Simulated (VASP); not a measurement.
# BeAu (P2_13) in VASP: single point with r2SCAN

Aim: the single point of BeAu with r2SCAN.

All numbers are computed with VASP 6.6.1; they aren't measurements. Logs are shortened: lines on timing, memory, paths and dates and some standing lists are left out, and cuts for length are marked.

### Step 1. The cell of the first run

It takes space group P2_13 (No. 198, cubic). Conventional cell: a = 4.704 Å, b = 4.704 Å, c = 4.704 Å, α = 90.00°, β = 90.00°, γ = 90.00°. Au (site symmetry 3) has 7 Be at 2.49 to 2.55 Å and 6 Au at 2.90 Å within 3.3 Å. Be (site symmetry 3) has 7 Au at 2.49 to 2.55 Å and 6 Be at 2.91 Å within 3.3 Å.

### Step 2. Single point, r2SCAN

File POSCAR:

```
BeAu
1.0
    4.7044970000      0.0000000000      0.0000000000
    0.0000000000      4.7044970000      0.0000000000
    0.0000000000      0.0000000000      4.7044970000
Au Be
4 4
Direct
    0.1500000000      0.1500000000      0.1500000000
    0.3500000000      0.8500000000      0.6500000000
    0.6500000000      0.3500000000      0.8500000000
    0.8500000000      0.6500000000      0.3500000000
    0.8440000000      0.8440000000      0.8440000000
    0.6560000000      0.1560000000      0.3440000000
    0.3440000000      0.6560000000      0.1560000000
    0.1560000000      0.3440000000      0.6560000000
```

File INCAR.step1:

```
PREC = Accurate
ENCUT = 520
ISMEAR = -1
SIGMA = 0.1
LREAL = False
LASPH = True
NELM = 60
NBANDS = 36
GGA = PE
ALGO = Normal
EDIFF = 1E-4
LWAVE = True
LCHARG = False
```

File INCAR.step2:

```
PREC = Accurate
ENCUT = 520
EDIFF = 1E-7
ISMEAR = -1
SIGMA = 0.1
LREAL = False
LASPH = True
NELM = 60
ALGO = Normal
ISIF = 2
LWAVE = False
LCHARG = False
METAGGA = R2SCAN
LMIXTAU = True
NBANDS = 36
ISTART = 1
```

File KPOINTS:

```
Automatic mesh
0
Gamma
  7 7 7
```

Potentials or basis: VASP PAW PBE potentials, release 64 (Au, Be).

Started as:

```console
$ cat potpaw_PBE.64/Au/POTCAR potpaw_PBE.64/Be/POTCAR > POTCAR
$ cp INCAR.step1 INCAR
$ mpirun -np 1 vasp_std > vasp.out
$ cp INCAR.step2 INCAR
$ mpirun -np 1 vasp_std > vasp.out
```

OUTCAR:

```text
PREC = Accurate
   ENCUT = 520
   EDIFF = 1E-7
   ISMEAR = -1
   LREAL = False
   LASPH = True
   NELM = 60
   ISIF = 2
   METAGGA = R2SCAN
   ISTART = 1

 ion  position               nearest neighbor table
   1  0.150  0.150  0.150-   5 2.49   6 2.50   7 2.50   8 2.50   7 2.55   8 2.55   6 2.55   3 2.90
                             4 2.90   2 2.90   2 2.90   4 2.90   3 2.90
   2  0.350  0.850  0.650-   6 2.49   5 2.50   7 2.50   8 2.50   7 2.55   8 2.55   5 2.55   1 2.90
                             1 2.90   3 2.90   3 2.90   4 2.90   4 2.90
   3  0.650  0.350  0.850-   7 2.49   6 2.50   5 2.50   8 2.50   8 2.55   6 2.55   5 2.55   1 2.90
                             4 2.90   2 2.90   2 2.90   4 2.90   1 2.90
   4  0.850  0.650  0.350-   8 2.49   6 2.50   7 2.50   5 2.50   6 2.55   5 2.55   7 2.55   1 2.90
                             3 2.90   2 2.90   1 2.90   2 2.90   3 2.90
   5  0.844  0.844  0.844-   1 2.49   2 2.50   3 2.50   4 2.50   3 2.55   4 2.55   2 2.55
   6  0.656  0.156  0.344-   2 2.49   1 2.50   3 2.50   4 2.50   3 2.55   4 2.55   1 2.55
   7  0.344  0.656  0.156-   3 2.49   2 2.50   1 2.50   4 2.50   4 2.55   2 2.55   1 2.55
   8  0.156  0.344  0.656-   4 2.49   2 2.50   3 2.50   1 2.50   2 2.55   1 2.55   3 2.55

  LATTYP: Found a simple cubic cell.
 ALAT       =     4.7044970000

  Lattice vectors:

 A1 = (   4.7044970000,   0.0000000000,   0.0000000000)
 A2 = (   0.0000000000,   4.7044970000,   0.0000000000)
 A3 = (   0.0000000000,   0.0000000000,   4.7044970000)

Analysis of symmetry for initial positions (statically):
=====================================================================
 Subroutine PRICEL returns:
 Original cell was already a primitive cell.

 Routine SETGRP: Setting up the symmetry group for a
 simple cubic supercell.

 Subroutine GETGRP returns: Found 12 space group operations
 (whereof  3 operations were pure point group operations)
 out of a pool of 48 trial point group operations.

The static configuration has the point symmetry C_3 .
 The point group associated with its full space group is T   .

Analysis of symmetry for dynamics (positions and initial velocities):
=====================================================================
 Subroutine PRICEL returns:
 Original cell was already a primitive cell.

 Routine SETGRP: Setting up the symmetry group for a
 simple cubic supercell.

 Subroutine GETGRP returns: Found 12 space group operations
 (whereof  3 operations were pure point group operations)
 out of a pool of 48 trial point group operations.

The dynamic configuration has the point symmetry C_3 .
 The point group associated with its full space group is T   .

 Subroutine INISYM returns: Found 12 space group operations
 (whereof  3 operations are pure point group operations),
 and found     1 'primitive' translations

----------------------------------------------------------------------------------------

                                     Primitive cell

  volume of cell :     104.1213

  direct lattice vectors                    reciprocal lattice vectors
     4.704497000  0.000000000  0.000000000     0.212562576  0.000000000  0.000000000
     0.000000000  4.704497000  0.000000000     0.000000000  0.212562576  0.000000000
     0.000000000  0.000000000  4.704497000     0.000000000  0.000000000  0.212562576

  length of vectors
     4.704497000  4.704497000  4.704497000     0.212562576  0.212562576  0.212562576

  position of ions in fractional coordinates (direct lattice)
     0.150000000  0.150000000  0.150000000
     0.350000000  0.850000000  0.650000000
     0.650000000  0.350000000  0.850000000
     0.850000000  0.650000000  0.350000000
     0.844000000  0.844000000  0.844000000
     0.656000000  0.156000000  0.344000000
     0.344000000  0.656000000  0.156000000
     0.156000000  0.344000000  0.656000000

  ion indices of the primitive-cell ions
   primitive index   ion index
                 1           1
                 2           2
                 3           3
                 4           4
                 5           5
                 6           6
                 7           7
                 8           8

----------------------------------------------------------------------------------------

 KPOINTS: Automatic mesh

Automatic generation of k-mesh.
 Grid dimensions read from file:
 generate k-points for:    7    7    7

 Generating k-lattice:

  Cartesian coordinates                     Fractional coordinates (reciprocal lattice)
     0.030366082  0.000000000  0.000000000     0.142857143  0.000000000  0.000000000
     0.000000000  0.030366082  0.000000000     0.000000000  0.142857143  0.000000000
     0.000000000  0.000000000  0.030366082     0.000000000  0.000000000  0.142857143

  Length of vectors
     0.030366082  0.030366082  0.030366082

  Shift w.r.t. Gamma in fractional coordinates (k-lattice)
     0.000000000  0.000000000  0.000000000

 Subroutine IBZKPT returns following result:
 ===========================================

 Found     24 irreducible k-points:

 Following reciprocal coordinates:
            Coordinates               Weight
  0.000000  0.000000  0.000000      1.000000
  0.142857  0.000000  0.000000      6.000000
  0.285714  0.000000  0.000000      6.000000
  0.428571  0.000000  0.000000      6.000000
  0.142857  0.142857  0.000000     12.000000
  0.285714  0.142857  0.000000     12.000000
[... 16 lines left out ...]
  0.428571  0.428571  0.285714     24.000000
  0.428571  0.428571  0.428571      8.000000
   k-points           NKPTS =     24   k-points in BZ     NKDIM =     24   number of bands    NBANDS=     36
   number of dos      NEDOS =    301   number of ions     NIONS =      8
   total plane-waves  NPLWV =  46656
   dimension x,y,z NGX =    36 NGY =   36 NGZ =   36
   dimension x,y,z NGXF=    72 NGYF=   72 NGZF=   72
   ions per type =               4   4
   NGX,Y,Z   is equivalent  to a cutoff of  12.72, 12.72, 12.72 a.u.
   NGXF,Y,Z  is equivalent  to a cutoff of  25.44, 25.44, 25.44 a.u.
 SYSTEM =  unknown system
   PREC   = accura    normal or accurate (medium, high low for compatibility)
   ISTART =      1    job   : 0-new  1-cont  2-samecut
   ICHARG =      0    charge: 1-file 2-atom 10-const
   ISPIN  =      1    spin polarized calculation?
   LNONCOLLINEAR =      F non collinear calculations
   LSORBIT =      F    spin-orbit coupling
   LASPH  =      T    aspherical Exc in radial PAW
   ENCUT  =  520.0 eV  38.22 Ry    6.18 a.u.   8.75  8.75  8.75*2*pi/ulx,y,z
   NELM   =     60;   NELMIN=  2; NELMDL=  0     # of ELM steps
   EDIFF  = 0.1E-06   stopping-criterion for ELM
   LREAL  =      F    real-space projection
   EDIFFG = 0.1E-05   stopping-criterion for IOM
   NSW    =      0    number of steps for IOM
   IBRION =     -1    ionic relax: 0-MD 1-quasi-New 2-CG
   NFREE  =      0    steps in history (QN), initial steepest desc. (CG)
   ISIF   =      2    stress and relaxation
   ISYM   =      2    0-nonsym 1-usesym 2-fastsym
   POTIM  = 0.5000    time-step for ionic-motion
   TEBEG  =    0.0;   TEEND  =   0.0 temperature during run
   PSTRESS=    0.0 pullay stress
   NELECT =      52.0000    total number of electrons
   NUPDOWN=      -1.0000    fix difference up-down
   EMIN   =  10.00;   EMAX   =-10.00  energy-range for DOS
   EFERMI =   0.00;   METHOD = LEGACY
   ISMEAR =    -1;   SIGMA  =   0.10  broadening in eV -4-tet -1-fermi 0-gaus
   EFERMI_NEDOS =   21; number of points for ismear=-14 and -15
   IALGO  =     38    algorithm
   IMIX   =      4    mixing-type and parameters
     AMIX     =   0.40;   BMIX     =  1.00
     AMIX_MAG =   1.60;   BMIX_MAG =  1.00
  volume/ion in A,a.u.               =      13.02        87.83
  Fermi-wavevector in a.u.,A,eV,Ry     =   1.298861  2.454492 22.953579  1.687040
  Thomas-Fermi vector in A             =   2.430162
   LORBIT       =      0    0 simple, 1 ext, 2 COOP (PROOUT), +10 PAW based schemes
   METAGGA = R2SCAN    functional components
   LHFCALC =     F    Hartree Fock is set to
   AEXX    =    0.0000 exact exchange contribution
   IVDW    =     0    specifies the selected vdW correction
   LEPSILON=     F    determine dielectric tensor
   LRPA    =     F    only Hartree local field effects (RPA)
 non-spin polarized calculation
  energy-cutoff  :      520.00
  volume of cell :      104.12
 maximum number of plane-waves:      2837
   NGX = 17   NGY = 17   NGZ = 17

 number of electron      52.0000001 magnetization

 Free energy of the ion-electron system (eV)
  ---------------------------------------------------
  ext. energy  EPLUGINS =         0.00000000
  ---------------------------------------------------
  free energy    TOTEN  =      -220.87219177 eV

  energy without entropy =     -220.81048833  energy(sigma->0) =     -220.84134005

 E-fermi :   8.6976     XC(G=0): -12.8252

 val. band max:        8.6351213169   @ k =   0.2857   0.1429   0.0000
 cond. band min:       8.6990693373   @ k =  -0.2857   0.4286   0.0000
 fundamental gap:      0.0639480204
 Fermi energy:         8.6975666616

 k-point     1 :       0.0000    0.0000    0.0000
  band No.  band energies     occupation
      1      -2.5597      2.00000
      2       1.0664      2.00000
      3       1.0664      2.00000
      4       1.0664      2.00000
      5       1.8213      2.00000
      6       1.8213      2.00000
[... 28 lines left out ...]
     35      14.3520      0.00000
     36      15.2691      0.00000

 k-point     2 :       0.1429    0.0000    0.0000
  band No.  band energies     occupation
      1      -2.4009      2.00000
      2       0.9451      2.00000
      3       1.0558      2.00000
      4       1.0799      2.00000
      5       1.7074      2.00000
      6       1.7545      2.00000
[... 28 lines left out ...]
     35      14.7827      0.00000
     36      15.3261      0.00000

 k-point     3 :       0.2857    0.0000    0.0000
  band No.  band energies     occupation
      1      -1.9342      2.00000
      2       0.5483      2.00000
      3       1.0045      2.00000
      4       1.0437      2.00000
      5       1.5033      2.00000
      6       1.7035      2.00000
[... 28 lines left out ...]
     35      14.9550      0.00000
     36      16.0918      0.00000

 k-point     4 :       0.4286    0.0000    0.0000
  band No.  band energies     occupation
      1      -1.1950      2.00000
      2      -0.2794      2.00000
      3       0.9594      2.00000
      4       0.9821      2.00000
      5       1.5208      2.00000
      6       1.6545      2.00000
[... 28 lines left out ...]
     35      15.1772      0.00000
     36      16.0223      0.00000

 k-point     5 :       0.1429    0.1429    0.0000
  band No.  band energies     occupation
      1      -2.2452      2.00000
      2       0.9241      2.00000
      3       0.9630      2.00000
      4       1.1012      2.00000
      5       1.6985      2.00000
      6       1.7987      2.00000
[... 655 lines left out ...]
 k-point    22 :       0.4286    0.2857    0.2857
  band No.  band energies     occupation
      1      -0.2878      2.00000
      2       0.3152      2.00000
      3       1.0376      2.00000
      4       1.1479      2.00000
      5       1.3129      2.00000
      6       1.5431      2.00000
[... 28 lines left out ...]
     35      15.9483      0.00000
     36      16.2659      0.00000

 k-point    23 :       0.4286    0.4286    0.2857
  band No.  band energies     occupation
      1       0.1316      2.00000
      2       0.4252      2.00000
      3       0.9439      2.00000
      4       1.0299      2.00000
      5       1.5172      2.00000
      6       1.6685      2.00000
[... 28 lines left out ...]
     35      16.3616      0.00000
     36      16.5531      0.00000

 k-point    24 :       0.4286    0.4286    0.4286
  band No.  band energies     occupation
      1       0.4625      2.00000
      2       0.6278      2.00000
      3       0.8811      2.00000
      4       0.9039      2.00000
      5       1.7665      2.00000
      6       1.8390      2.00000
[... 28 lines left out ...]
     35      16.4367      0.00000
     36      16.4560      0.00000

------------------------ aborting loop because EDIFF is reached ----------------------------------------

  FORCE on cell =-STRESS in cart. coord.  units (eV):
  Direction    XX          YY          ZZ          XY          YZ          ZX
  --------------------------------------------------------------------------------------
  -------------------------------------------------------------------------------------
  Total       -0.9867867     -0.9867867     -0.9867867     -0.0000000     -0.0000000      0.0000000
  in kB      -15.1842830    -15.1842830    -15.1842830     -0.0000000     -0.0000000      0.0000000
  external PRESSURE =     -15.1842830 kB  Pullay stress =       0.0000000 kB

 VOLUME and BASIS-vectors are now :
 -----------------------------------------------------------------------------
  energy-cutoff  :      520.00
  volume of cell :      104.12
      direct lattice vectors                 reciprocal lattice vectors
     4.704497000  0.000000000  0.000000000     0.212562576  0.000000000  0.000000000
     0.000000000  4.704497000  0.000000000     0.000000000  0.212562576  0.000000000
     0.000000000  0.000000000  4.704497000     0.000000000  0.000000000  0.212562576

 POSITION                                       TOTAL-FORCE (eV/Angst)
 -----------------------------------------------------------------------------------
      0.70567      0.70567      0.70567         0.044755      0.044755      0.044755
      1.64657      3.99882      3.05792        -0.044755     -0.044755      0.044755
      3.05792      1.64657      3.99882         0.044755     -0.044755     -0.044755
      3.99882      3.05792      1.64657        -0.044755      0.044755     -0.044755
      3.97060      3.97060      3.97060         0.037593      0.037593      0.037593
      3.08615      0.73390      1.61835        -0.037593     -0.037593      0.037593
      1.61835      3.08615      0.73390         0.037593     -0.037593     -0.037593
      0.73390      1.61835      3.08615        -0.037593      0.037593     -0.037593
 -----------------------------------------------------------------------------------
    total drift:                                0.000000      0.000000      0.000000

  FREE ENERGIE OF THE ION-ELECTRON SYSTEM (eV)
  ---------------------------------------------------
  free  energy   TOTEN  =      -220.8721917684 eV

  energy  without entropy=     -220.8104883287  energy(sigma->0) =     -220.84134005
```

Run time: 10 min. Hardware: 1 thread of Oxide Virtual Turin-like, shared host; peak memory 0.22 GiB.

Results:

```
Free energy            : -220.8722 eV
Pressure               : -1.5 GPa
Largest force          : 0.078 eV/Å
Band gap on the k mesh : zero (band 26 reaches 8.80 eV, above the bottom of band 27 at 7.45 eV)
```

Forces in eV/Å, atoms in the order of the input:
```
Au   0.045  0.045  0.045
Au  -0.045 -0.045  0.045
Au   0.045 -0.045 -0.045
Au  -0.045  0.045 -0.045
Be   0.038  0.038  0.038
Be  -0.038 -0.038  0.038
Be   0.038 -0.038 -0.038
Be  -0.038  0.038 -0.038
```

Caveat: the PAW data sets were made with another functional, which shifts forces and pressure a little; spin-orbit coupling is left out, which moves the levels of the heavy elements.
